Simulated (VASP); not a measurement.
# Zn7Se4S4 (a cell with a defect) in VASP: notebook

The runs below take Zn7Se4S4 (a cell with a defect) through single point, with PBE.

Everything below comes from runs of VASP 6.6.1. Logs are shortened: lines on timing, memory, paths and dates and some standing lists are left out, and cuts for length are marked.

### Step 1. The cell of the first run

The cell holds a defect, 15 atoms: a = 7.901 Å, b = 7.901 Å, c = 7.907 Å, α = 60.02°, β = 60.02°, γ = 60.00°.

### Step 2. Single point, PBE

INCAR

```
SYSTEM = Zn7Se4S4
ALGO = Normal
EDIFF = 1E-6
ENCUT = 400
GGA = PE
GGA_COMPAT = .False.
ISIF = 2
ISMEAR = 0
LASPH = .True.
LCHARG = .False.
LREAL = .False.
LWAVE = .False.
NBANDS = 79
NELECT = 134.0
NELM = 120
PREC = Accurate
SIGMA = 0.05
```

KPOINTS

```
k-points
0
Gamma
  3 3 4
  0 0 0
```

POSCAR

```
Zn7Se4S4
1.0
   -7.9011978743      0.0000000000      0.0000000000
   -3.9505989372     -6.8426380795      0.0000000000
   -3.9505989372     -2.2808793599      6.4582216709
Zn Se S
7 4 4
Direct
    0.4958081617      0.4958081456      0.0125746690
    0.9824899097      0.5126945388      0.0223285925
    0.5126946013      0.9824898082      0.0223285925
    0.9824899787      0.9824900755      0.0223247215
    0.5152027917     -0.0105371435      0.4801344949
   -0.0105371831      0.5152027770      0.4801344949
    0.5152070558      0.5152070407      0.4801357336
    0.8843279489      0.8843279196      0.8470145930
    0.3730190347      0.8782314270      0.8757263668
    0.8782313912      0.3730189695      0.8757263668
    0.3730174850      0.3730174048      0.8757266765
    0.3734141511      0.3734142707      0.3797545400
    0.8753737792      0.3702530745      0.3789995334
    0.3702531272      0.8753737546      0.3789995334
    0.8753734915      0.8753734634      0.3789942688
```

Potentials or basis: VASP PAW PBE potentials, release 64 (Zn, Se, S).

Launch:

```
$ cat potpaw_PBE.64/Zn/POTCAR potpaw_PBE.64/Se/POTCAR potpaw_PBE.64/S/POTCAR > POTCAR
$ mpirun -np 1 vasp_std > vasp.out
```

OUTCAR:

```text
SYSTEM = Zn7Se4S4
   EDIFF = 1E-6
   ENCUT = 400
   GGA = PE
   ISIF = 2
   ISMEAR = 0
   LASPH = .True.
   LREAL = .False.
   NELECT = 134.0
   NELM = 120
   PREC = Accurate

 ion  position               nearest neighbor table
   1  0.496  0.496  0.013-  12 2.37  10 2.47   9 2.47  11 2.47
   2  0.982  0.513  0.022-  13 2.31   8 2.42  11 2.53  10 2.53
   3  0.513  0.982  0.022-  14 2.31   8 2.42  11 2.53   9 2.53
   4  0.982  0.982  0.022-  15 2.31   8 2.42  10 2.53   9 2.53
   5  0.515  0.989  0.480-  15 2.33  14 2.33  12 2.48   9 2.56
   6  0.989  0.515  0.480-  15 2.33  13 2.33  12 2.48  10 2.56
   7  0.515  0.515  0.480-  14 2.33  13 2.33  12 2.48  11 2.56
   8  0.884  0.884  0.847-   3 2.42   2 2.42   4 2.42
   9  0.373  0.878  0.876-   1 2.47   4 2.53   3 2.53   5 2.56
  10  0.878  0.373  0.876-   1 2.47   4 2.53   2 2.53   6 2.56
  11  0.373  0.373  0.876-   1 2.47   2 2.53   3 2.53   7 2.56
  12  0.373  0.373  0.380-   1 2.37   6 2.48   5 2.48   7 2.48
  13  0.875  0.370  0.379-   2 2.31   7 2.33   6 2.33
  14  0.370  0.875  0.379-   3 2.31   7 2.33   5 2.33
  15  0.875  0.875  0.379-   4 2.31   6 2.33   5 2.33

  LATTYP: Found a trigonal (rhomboedric) cell.
 ALAT       =     7.9068495475
 COS(alpha) =     0.5007145265

  Lattice vectors:

 A1 = (   3.9505989371,  -2.2808793599,   6.4582216709)
 A2 = (   0.0000000000,   4.5617587196,   6.4582216709)
 A3 = (  -3.9505989372,  -2.2808793599,   6.4582216709)

Analysis of symmetry for initial positions (statically):
=====================================================================
 Subroutine PRICEL returns:
 Original cell was already a primitive cell.

 Routine SETGRP: Setting up the symmetry group for a
 trigonal (rhombohedral) supercell.

 Subroutine GETGRP returns: Found  2 space group operations
 (whereof  2 operations were pure point group operations)
 out of a pool of 12 trial point group operations.

The static configuration has the point symmetry C_1h.

Analysis of symmetry for dynamics (positions and initial velocities):
=====================================================================
 Subroutine PRICEL returns:
 Original cell was already a primitive cell.

 Routine SETGRP: Setting up the symmetry group for a
 trigonal (rhombohedral) supercell.

[... 153 lines left out ...]
   NUPDOWN=      -1.0000    fix difference up-down
   EMIN   =  10.00;   EMAX   =-10.00  energy-range for DOS
   EFERMI =   0.00;   METHOD = LEGACY
   ISMEAR =     0;   SIGMA  =   0.05  broadening in eV -4-tet -1-fermi 0-gaus
   EFERMI_NEDOS =   21; number of points for ismear=-14 and -15
   IALGO  =     38    algorithm
   IMIX   =      4    mixing-type and parameters
     AMIX     =   0.40;   BMIX     =  1.00
     AMIX_MAG =   1.60;   BMIX_MAG =  1.00
  volume/ion in A,a.u.               =      23.28       157.08
  Fermi-wavevector in a.u.,A,eV,Ry     =   1.189689  2.248185 19.257126  1.415359
  Thomas-Fermi vector in A             =   2.325790
   LORBIT       =      0    0 simple, 1 ext, 2 COOP (PROOUT), +10 PAW based schemes
   GGA     = PE    functional components
   LHFCALC =     F    Hartree Fock is set to
   AEXX    =    0.0000 exact exchange contribution
   IVDW    =     0    specifies the selected vdW correction
   LEPSILON=     F    determine dielectric tensor
   LRPA    =     F    only Hartree local field effects (RPA)
 non-spin polarized calculation
 Gauss-broadening in eV      SIGMA  =   0.05
  energy-cutoff  :      400.00
  volume of cell :      349.16
 maximum number of plane-waves:      6375
 NGX is ok and might be reduce to    54
   NGX = 25   NGY = 25   NGZ = 25

 number of electron     133.9999996 magnetization

 Free energy of the ion-electron system (eV)
  ---------------------------------------------------
  ext. energy  EPLUGINS =         0.00000000
  ---------------------------------------------------
  free energy    TOTEN  =       -44.27985032 eV

  energy without entropy =      -44.27985032  energy(sigma->0) =      -44.27985032

 E-fermi :   1.7125     XC(G=0):  -9.1789

 val. band max:        1.4923130332   @ k =   0.0000   0.0000   0.0000
 cond. band min:       2.9805096027   @ k =   0.0000   0.0000   0.0000
 fundamental gap:      1.4881965695
 Fermi energy:         1.7124934228

 k-point     1 :       0.0000    0.0000    0.0000
  band No.  band energies     occupation
      1     -11.6092      2.00000
      2     -10.8520      2.00000
      3     -10.8520      2.00000
      4     -10.8411      2.00000
      5     -10.6253      2.00000
      6     -10.3555      2.00000
[... 1137 lines left out ...]
     78       6.7881      0.00000
     79       6.9932      0.00000

------------------------ aborting loop because EDIFF is reached ----------------------------------------

  FORCE on cell =-STRESS in cart. coord.  units (eV):
  Direction    XX          YY          ZZ          XY          YZ          ZX
  --------------------------------------------------------------------------------------
  -------------------------------------------------------------------------------------
  Total       12.4434766     12.4421916     11.5339521      0.0011129     -0.0011267     -0.0019515
  in kB       57.0982584     57.0923619     52.9248052      0.0051065     -0.0051699     -0.0089547
  external PRESSURE =      55.7051418 kB  Pullay stress =       0.0000000 kB

 VOLUME and BASIS-vectors are now :
 -----------------------------------------------------------------------------
  energy-cutoff  :      400.00
  volume of cell :      349.16
      direct lattice vectors                 reciprocal lattice vectors
    -7.901197874  0.000000000  0.000000000    -0.126563088  0.073071233 -0.051613796
    -3.950598937 -6.842638080  0.000000000     0.000000000 -0.146142466 -0.051613796
    -3.950598937 -2.280879360  6.458221671     0.000000000  0.000000000  0.154841387

 POSITION                                       TOTAL-FORCE (eV/Angst)
 -----------------------------------------------------------------------------------
     -5.92590     -3.42132      0.08121        -0.000003     -0.000002      0.021487
     -9.87651     -3.55911      0.14420        -0.000029      0.002563      0.006521
     -8.02054     -6.77375      0.14420         0.002206     -0.001307      0.006521
    -11.73247     -6.77374      0.14418        -0.002248     -0.001298      0.006641
     -9.87651     -7.86567      3.10081         0.000020      0.007541     -0.003788
    -11.75012     -4.62047      3.10081         0.006541     -0.003753     -0.003788
     -8.00295     -4.62051      3.10082        -0.006572     -0.003794     -0.003710
    -13.82709     -7.98307      5.47021         0.000017      0.000010     -0.033717
     -9.87648     -8.00685      5.65563        -0.000014     -0.009482     -0.007721
    -11.87237     -4.54986      5.65563        -0.008218      0.004729     -0.007721
     -7.88057     -4.54985      5.65564         0.008236      0.004755     -0.007711
     -5.92589     -3.42131      2.45254         0.000028      0.000016     -0.000492
     -9.87650     -3.39796      2.44766         0.000017      0.023582      0.009150
     -7.88097     -6.85432      2.44766         0.020431     -0.011776      0.009150
    -11.87200     -6.85430      2.44763        -0.020412     -0.011785      0.009179
 -----------------------------------------------------------------------------------
    total drift:                                0.000136     -0.000199      0.001430

  FREE ENERGIE OF THE ION-ELECTRON SYSTEM (eV)
  ---------------------------------------------------
  free  energy   TOTEN  =       -44.2798503218 eV

  energy  without entropy=      -44.2798503218  energy(sigma->0) =      -44.27985032
```

stdout:

```text
POSCAR found type information on POSCAR ZnSeS
 POSCAR found :  3 types and      15 ions
 scaLAPACK will be used
 LDA part: xc-table for (Slater+PW92), standard interpolation
 -----------------------------------------------------------------------------
|                                                                             |
|           W    W    AA    RRRRR   N    N  II  N    N   GGGG   !!!           |
|           W    W   A  A   R    R  NN   N  II  NN   N  G    G  !!!           |
[... 14 lines left out ...]

 POSCAR, INCAR and KPOINTS ok, starting setup
 FFT: planning ... GRIDC
 FFT: planning ... GRID_SOFT
 FFT: planning ... GRID
 WAVECAR not read
 entering main loop
 the old and the new charge density differ
 old charge density:   132.00000 new  134.00000
    0.159E+01
```

It took 13 min on 1 thread of Oxide Virtual Turin-like, shared host; peak memory 0.45 GiB.

Results:

- Free energy: -44.2799 eV
- Largest force: 0.034 eV/Å

Forces in eV/Å, atoms in the order of the input:
```
Zn   0.000  0.000  0.021
Zn   0.000  0.003  0.007
Zn   0.002 -0.001  0.007
Zn  -0.002 -0.001  0.007
Zn   0.000  0.008 -0.004
Zn   0.007 -0.004 -0.004
Zn  -0.007 -0.004 -0.004
Se   0.000  0.000 -0.034
Se   0.000 -0.009 -0.008
Se  -0.008  0.005 -0.008
Se   0.008  0.005 -0.008
S    0.000  0.000  0.000
S    0.000  0.024  0.009
S    0.020 -0.012  0.009
S   -0.020 -0.012  0.009
```

Caveat: the cell carries a net charge on a neutralising background, which shifts energy and pressure; the cell is charged against a uniform background, so pressure and absolute levels hang on convention.

### Step 3. Single point, PBE

INCAR

```
PREC = Accurate
ENCUT = 400
EDIFF = 1E-6
ISMEAR = 0
SIGMA = 0.05
LREAL = F
LASPH = T
NELM = 120
ALGO = Normal
ISIF = 2
LWAVE = F
LCHARG = F
GGA = PE
NELECT = 134.0
NBANDS = 79
GGA_COMPAT = F
```

KPOINTS

```
regular mesh
0
Gamma
  3 3 4
```

POSCAR

```
Zn7Se4S4
1.0
   -7.9011978743      0.0000000000      0.0000000000
   -3.9505989372     -6.8426380795      0.0000000000
   -3.9505989372     -2.2808793599      6.4582216709
Zn Se S
7 4 4
Direct
    0.5105504771      0.4835964079     -0.0046969586
    0.9905183013      0.0151237760      0.5038453565
    0.5105515093      1.0105514421     -0.0046937070
    0.9835963193      1.0105504800     -0.0046969586
    0.5040314932      0.0040314451      0.4879079971
   -0.0094799984      0.4905200082      0.5038399370
    0.5151236396      0.4905183479      0.5038453565
    0.8849852000      0.8492635573      0.8807624281
    0.3751230572      0.8751229523      0.8746273027
    0.8849871496      0.3849870676      0.8807545312
    0.3492634843      0.3849851660      0.8807624281
    0.3755869638      0.3764715676      0.3723538959
    0.8769429417      0.3769429673      0.3691728345
    0.3755820929      0.8755821376      0.3723591605
    0.8764715535      0.8755869614      0.3723538959
```

Potentials or basis: VASP PAW PBE potentials, release 64 (Zn, Se, S).

Launch:

```
$ cat potpaw_PBE.64/Zn/POTCAR potpaw_PBE.64/Se/POTCAR potpaw_PBE.64/S/POTCAR > POTCAR
$ mpirun -np 1 vasp_std > vasp.out
```

It took 13 min on 1 thread of Oxide Virtual Turin-like, shared host; peak memory 0.45 GiB.

Results (log left out):

```yaml
Free_energy: -44.1858 eV
Largest_force: 0.040 eV/Å
```

Forces in eV/Å, atoms in the order of the input:
```
Zn   0.000 -0.002 -0.001
Zn   0.000  0.005  0.003
Zn   0.002  0.001  0.000
Zn  -0.002  0.001 -0.001
Zn   0.000  0.000 -0.010
Zn  -0.004 -0.003  0.003
Zn   0.004 -0.003  0.003
Se   0.000  0.028  0.007
Se   0.000  0.000  0.009
Se  -0.024 -0.014  0.007
Se   0.024 -0.014  0.007
S    0.000 -0.008  0.004
S    0.000  0.000 -0.040
S    0.007  0.004  0.004
S   -0.007  0.004  0.004
```

Levels at points of the mesh, in eV from the Fermi level:
```
           k point  band 63  band 64  band 65  band 66  band 67  band 68  band 69  band 70  band 71  band 72
(0.00, 0.00, 0.00)    -1.12    -1.12    -0.48    -0.25    -0.25     0.92     2.04     2.04     2.11     2.48
(0.00, 0.00, 0.50)    -1.52    -1.39    -1.39    -0.38    -0.38     2.11     2.67     3.07     3.07     3.19
```

Caveat: the cell carries a net charge on a neutralising background, which shifts energy and pressure; the cell is charged against a uniform background, so pressure and absolute levels hang on convention.
